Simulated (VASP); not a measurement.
# Ti4Be8H (a cell with a defect) in VASP: further runs

The runs below take Ti4Be8H (a cell with a defect) through single point, relaxation of the atoms, with PBEsol.

Program: VASP 6.6.1. These are calculated values, not measurements. Logs are shortened: lines on timing, memory, paths and dates and some standing lists are left out, and cuts for length are marked.

## Step 1: The cell of the first run

The cell holds a defect, 13 atoms: a = 9.104 Å, b = 4.552 Å, c = 4.552 Å, α = 60.00°, β = 60.00°, γ = 60.00°.

## Step 2: Single point, PBEsol

Input file INCAR:

```
SYSTEM = Ti4Be8H
PREC = Accurate
ENCUT = 520
EDIFF = 1E-6
ISMEAR = 0
SIGMA = 0.1
LREAL = .False.
LASPH = .True.
NELM = 120
ALGO = Normal
ISIF = 2
LWAVE = .False.
LCHARG = .False.
GGA = PS
NBANDS = 44
GGA_COMPAT = .False.
```

Input file KPOINTS:

```
Automatic mesh
0
Gamma
  4 4 4
  0 0 0
```

Input file POSCAR:

```
Ti4Be8H
1.0
    0.0000000000      6.4377200000      6.4377200000
    3.2188600000      0.0000000000      3.2188600000
    3.2188600000      3.2188600000      0.0000000000
Ti Be H
4 8 1
Direct
    0.1304227347      0.2588537336      0.2448521303
   -0.0023880762      0.0009226902     -0.0017673302
    0.6225170716      0.2488243179      0.2503943553
    0.5022346725     -0.0021213991     -0.0043383778
    0.3139973437      0.1265191847      0.6224207157
    0.3157801966      0.6269689043      0.1202236799
    0.0670782258      0.6088675844      0.6306615746
    0.3124801975      0.6285723884      0.6232858388
    0.8043972379      0.1320034541      0.6280804839
    0.8115056063      0.6285300811      0.1209706367
    0.5619519924      0.6275570632      0.6209727478
    0.8119261848      0.6204621459      0.6250736048
   -0.0019033876     -0.0059601488      0.3941699404
```

Potentials or basis: VASP PAW PBE potentials, release 64 (Ti_sv, Be, H).

On the command line:

```console
cat potpaw_PBE.64/Ti_sv/POTCAR potpaw_PBE.64/Be/POTCAR potpaw_PBE.64/H/POTCAR > POTCAR
mpirun -np 1 vasp_std > vasp.out
```

OUTCAR:

```text
SYSTEM = Ti4Be8H
   PREC = Accurate
   ENCUT = 520
   EDIFF = 1E-6
   ISMEAR = 0
   LREAL = .False.
   LASPH = .True.
   NELM = 120
   ISIF = 2
   GGA = PS

 ion  position               nearest neighbor table
   1  0.130  0.259  0.245-  13 1.78   7 2.61   6 2.63   8 2.63   7 2.63   5 2.63   2 2.76   4 2.76
                             2 2.80   2 2.86
   2  0.998  0.001  0.998-  13 1.79   7 2.63  12 2.65  10 2.65   1 2.76   3 2.79   1 2.80   1 2.86

   3  0.623  0.249  0.250-   5 2.63   6 2.63   9 2.64  11 2.65   9 2.65   4 2.77   4 2.77   4 2.78
                             2 2.79
   4  0.502  0.998  0.996-   9 2.61  10 2.64   6 2.65  12 2.65   1 2.76   3 2.77   3 2.77   3 2.78

   5  0.314  0.127  0.622-   7 2.22  11 2.26   6 2.27   8 2.27   8 2.28   6 2.28   3 2.63   1 2.63

   6  0.316  0.627  0.120-  11 2.26   5 2.27   8 2.27   8 2.28   5 2.28   7 2.29   1 2.63   3 2.63
                             4 2.65
   7  0.067  0.609  0.631-  13 1.52   5 2.22   8 2.26  10 2.28   6 2.29  12 2.31   9 2.39   1 2.61
                             2 2.63   1 2.63
   8  0.312  0.629  0.623-   7 2.26  11 2.26   5 2.27   6 2.27   6 2.28   5 2.28   1 2.63
   9  0.804  0.132  0.628-  13 1.52  11 2.23  12 2.25  10 2.27  10 2.28  12 2.30   7 2.39   4 2.61
                             3 2.64   3 2.65
  10  0.812  0.629  0.121-   9 2.27  11 2.27  12 2.27  12 2.28   7 2.28   9 2.28   4 2.64   2 2.65

  11  0.562  0.628  0.621-   9 2.23   6 2.26   8 2.26   5 2.26  12 2.27  10 2.27   3 2.65
  12  0.812  0.620  0.625-   9 2.25  11 2.27  10 2.27  10 2.28   9 2.30   7 2.31   2 2.65   4 2.65

  13  0.998  0.994  0.394-   7 1.52   9 1.52   1 1.78   2 1.79

  LATTYP: Found a trigonal (rhomboedric) cell.
 ALAT       =     7.8845645535
 COS(alpha) =     0.8333333333

  Lattice vectors:

 A1 = (   3.2188600000,  -3.2188600000,  -6.4377200000)
 A2 = (   6.4377200000,  -3.2188600000,  -3.2188600000)
 A3 = (   3.2188600000,  -6.4377200000,  -3.2188600000)

Analysis of symmetry for initial positions (statically):
=====================================================================
 Subroutine PRICEL returns:
 Original cell was already a primitive cell.

 Routine SETGRP: Setting up the symmetry group for a
 trigonal (rhombohedral) supercell.

 Subroutine GETGRP returns: Found  1 space group operations
 (whereof  1 operations were pure point group operations)
 out of a pool of 12 trial point group operations.

The static configuration has the point symmetry C_1 .

Analysis of symmetry for dynamics (positions and initial velocities):
=====================================================================
 Subroutine PRICEL returns:
 Original cell was already a primitive cell.

 Routine SETGRP: Setting up the symmetry group for a
 trigonal (rhombohedral) supercell.

 Subroutine GETGRP returns: Found  1 space group operations
 (whereof  1 operations were pure point group operations)
 out of a pool of 12 trial point group operations.

The dynamic configuration has the point symmetry C_1 .

 Subroutine INISYM returns: Found  1 space group operations
 (whereof  1 operations are pure point group operations),
 and found     1 'primitive' translations

----------------------------------------------------------------------------------------

                                     Primitive cell

  volume of cell :     133.4032

  direct lattice vectors                    reciprocal lattice vectors
     0.000000000  6.437720000  6.437720000    -0.077667249  0.077667249  0.077667249
     3.218860000  0.000000000  3.218860000     0.155334497 -0.155334497  0.155334497
     3.218860000  3.218860000  0.000000000     0.155334497  0.155334497 -0.155334497

  length of vectors
     9.104310935  4.552155467  4.552155467     0.134523621  0.269047242  0.269047242

  position of ions in fractional coordinates (direct lattice)
     0.130422735  0.258853734  0.244852130
     0.997611924  0.000922690  0.998232670
     0.622517072  0.248824318  0.250394355
     0.502234673  0.997878601  0.995661622
     0.313997344  0.126519185  0.622420716
     0.315780197  0.626968904  0.120223680
     0.067078226  0.608867584  0.630661575
     0.312480198  0.628572388  0.623285839
[... 33 lines left out ...]
    -0.019416812  0.019416812  0.019416812     0.250000000  0.000000000  0.000000000
     0.038833624 -0.038833624  0.038833624     0.000000000  0.250000000  0.000000000
     0.038833624  0.038833624 -0.038833624     0.000000000  0.000000000  0.250000000

  Length of vectors
     0.033630905  0.067261810  0.067261810

  Shift w.r.t. Gamma in fractional coordinates (k-lattice)
     0.000000000  0.000000000  0.000000000

 Subroutine IBZKPT returns following result:
 ===========================================

 Found     36 irreducible k-points:

 Following reciprocal coordinates:
            Coordinates               Weight
  0.000000  0.000000  0.000000      1.000000
  0.250000  0.000000  0.000000      2.000000
  0.500000  0.000000  0.000000      1.000000
  0.000000  0.250000  0.000000      2.000000
  0.000000  0.000000 -0.250000      2.000000
  0.500000  0.250000  0.250000      2.000000
[... 16 lines left out ...]
  0.500000  0.000000  0.500000      1.000000
  0.500000  0.500000  0.500000      1.000000
 [... further k-points ...]
   k-points           NKPTS =     36   k-points in BZ     NKDIM =     36   number of bands    NBANDS=     44
   number of dos      NEDOS =    301   number of ions     NIONS =     13
   total plane-waves  NPLWV =  90720
   dimension x,y,z NGX =    70 NGY =   36 NGZ =   36
   dimension x,y,z NGXF=   140 NGYF=   72 NGZF=   72
   ions per type =               4   8   1
   NGX,Y,Z   is equivalent  to a cutoff of  12.78, 13.15, 13.15 a.u.
   NGXF,Y,Z  is equivalent  to a cutoff of  25.56, 26.29, 26.29 a.u.
 SYSTEM =  Ti4Be8H
   PREC   = accura    normal or accurate (medium, high low for compatibility)
   ISTART =      0    job   : 0-new  1-cont  2-samecut
   ICHARG =      2    charge: 1-file 2-atom 10-const
   ISPIN  =      1    spin polarized calculation?
   LNONCOLLINEAR =      F non collinear calculations
   LSORBIT =      F    spin-orbit coupling
   LASPH  =      T    aspherical Exc in radial PAW
   ENCUT  =  520.0 eV  38.22 Ry    6.18 a.u.  16.93  8.46  8.46*2*pi/ulx,y,z
   NELM   =    120;   NELMIN=  2; NELMDL= -5     # of ELM steps
   EDIFF  = 0.1E-05   stopping-criterion for ELM
   LREAL  =      F    real-space projection
   EDIFFG = 0.1E-04   stopping-criterion for IOM
   NSW    =      0    number of steps for IOM
   IBRION =     -1    ionic relax: 0-MD 1-quasi-New 2-CG
   NFREE  =      0    steps in history (QN), initial steepest desc. (CG)
   ISIF   =      2    stress and relaxation
   ISYM   =      2    0-nonsym 1-usesym 2-fastsym
   POTIM  = 0.5000    time-step for ionic-motion
   TEBEG  =    0.0;   TEEND  =   0.0 temperature during run
   PSTRESS=    0.0 pullay stress
   NELECT =      65.0000    total number of electrons
   NUPDOWN=      -1.0000    fix difference up-down
   EMIN   =  10.00;   EMAX   =-10.00  energy-range for DOS
   EFERMI =   0.00;   METHOD = LEGACY
   ISMEAR =     0;   SIGMA  =   0.10  broadening in eV -4-tet -1-fermi 0-gaus
   EFERMI_NEDOS =   21; number of points for ismear=-14 and -15
   IALGO  =     38    algorithm
   IMIX   =      4    mixing-type and parameters
     AMIX     =   0.40;   BMIX     =  1.00
     AMIX_MAG =   1.60;   BMIX_MAG =  1.00
  volume/ion in A,a.u.               =      10.26        69.25
  Fermi-wavevector in a.u.,A,eV,Ry     =   1.288221  2.434386 22.579066  1.659515
  Thomas-Fermi vector in A             =   2.420188
   LORBIT       =      0    0 simple, 1 ext, 2 COOP (PROOUT), +10 PAW based schemes
   GGA     = PS    functional components
   LHFCALC =     F    Hartree Fock is set to
   AEXX    =    0.0000 exact exchange contribution
   IVDW    =     0    specifies the selected vdW correction
   LEPSILON=     F    determine dielectric tensor
   LRPA    =     F    only Hartree local field effects (RPA)
 non-spin polarized calculation
 Gauss-broadening in eV      SIGMA  =   0.10
  energy-cutoff  :      520.00
  volume of cell :      133.40
 maximum number of plane-waves:      3622
 NGX is ok and might be reduce to    70
   NGX = 33   NGY = 17   NGZ = 17

 number of electron      65.0000002 magnetization

 Free energy of the ion-electron system (eV)
  ---------------------------------------------------
  ext. energy  EPLUGINS =         0.00000000
  ---------------------------------------------------
  free energy    TOTEN  =       -70.95761685 eV

  energy without entropy =      -70.86809062  energy(sigma->0) =      -70.91285374

 E-fermi :   6.9009     XC(G=0): -11.2275

 val. band max:        6.9008673055   @ k =   0.5000   0.5000   0.0000
 cond. band min:       6.9012772794   @ k =   0.0000   0.0000   0.0000
 fundamental gap:      0.0004099739
 Fermi energy:         6.9009370486

 k-point     1 :       0.0000    0.0000    0.0000
  band No.  band energies     occupation
      1     -49.2164      2.00000
      2     -49.1547      2.00000
      3     -49.1099      2.00000
      4     -49.0495      2.00000
      5     -25.7036      2.00000
      6     -25.6966      2.00000
[... 1117 lines left out ...]
     43       9.7586      0.00000
     44       9.8380      0.00000

 [... further k-points ...]

------------------------ aborting loop because EDIFF is reached ----------------------------------------

  FORCE on cell =-STRESS in cart. coord.  units (eV):
  Direction    XX          YY          ZZ          XY          YZ          ZX
  --------------------------------------------------------------------------------------
  -------------------------------------------------------------------------------------
  Total       -1.1294371     -1.1774681     -1.1872463      0.5790516      0.5177200      1.1280203
  in kB      -13.5645802    -14.1414348    -14.2588714      6.9544304      6.2178364     13.5475656
  external PRESSURE =     -13.9882955 kB  Pullay stress =       0.0000000 kB

 VOLUME and BASIS-vectors are now :
 -----------------------------------------------------------------------------
  energy-cutoff  :      520.00
  volume of cell :      133.40
      direct lattice vectors                 reciprocal lattice vectors
     0.000000000  6.437720000  6.437720000    -0.077667249  0.077667249  0.077667249
     3.218860000  0.000000000  3.218860000     0.155334497 -0.155334497  0.155334497
     3.218860000  3.218860000  0.000000000     0.155334497  0.155334497 -0.155334497

 POSITION                                       TOTAL-FORCE (eV/Angst)
 -----------------------------------------------------------------------------------
      1.62136      1.62777      1.67284        -0.005860     -0.006825      0.010322
      3.21614      9.63552      6.42532        -0.014803     -0.002500     -0.001270
      1.60692      4.81357      4.80852        -0.002286     -0.003087      0.001437
      6.41693      6.43814      6.44528        -0.007698     -0.005352      0.006723
      2.41073      4.02491      2.42867         0.001333     -0.000475     -0.004294
      2.40511      2.41989      4.05103         0.000905      0.002793     -0.002280
      3.98987      2.46184      2.39169         0.004594      0.005661     -0.001404
      4.02956      4.01793      4.03495         0.001554      0.003850      0.001732
      2.44660      7.20019      5.60338         0.008135      0.003233     -0.006254
      2.41254      5.61363      7.24740         0.005621      0.006295     -0.007384
      4.01884      5.61651      5.63771         0.006221     -0.005234     -0.003162
      4.00921      7.23898      7.22413         0.000300      0.001891      0.000071
      4.46845      7.69424      9.62514         0.001983     -0.000250      0.005763
 -----------------------------------------------------------------------------------
    total drift:                                0.000270     -0.000050     -0.000027

  FREE ENERGIE OF THE ION-ELECTRON SYSTEM (eV)
  ---------------------------------------------------
  free  energy   TOTEN  =       -70.9576168549 eV

  energy  without entropy=      -70.8680906171  energy(sigma->0) =      -70.91285374
```

It took 5.3 min on 1 thread of Intel Xeon Platinum 8259CL at 2.50GHz (Skylake/Cascade Lake), shared host; peak memory 0.38 GiB.

Results:

```
Free energy            : -70.9576 eV
Pressure               : -1.4 GPa
Largest force          : 0.015 eV/Å
Band gap on the k mesh : zero (an odd number of electrons rules out a gap without spin polarisation)
```

Forces in eV/Å, atoms in the order of the input:
```
Ti  -0.006 -0.007  0.010
Ti  -0.015 -0.003 -0.001
Ti  -0.002 -0.003  0.001
Ti  -0.008 -0.005  0.007
Be   0.001  0.000 -0.004
Be   0.001  0.003 -0.002
Be   0.005  0.006 -0.001
Be   0.002  0.004  0.002
Be   0.008  0.003 -0.006
Be   0.006  0.006 -0.007
Be   0.006 -0.005 -0.003
Be   0.000  0.002  0.000
H    0.002  0.000  0.006
```

Caveat: the k points lie up to 0.40 Å⁻¹ apart, too coarse for converged energies and pressures of a metal; the PAW data sets were made with another functional, which shifts forces and pressure a little.

[end of part 1 of 2]
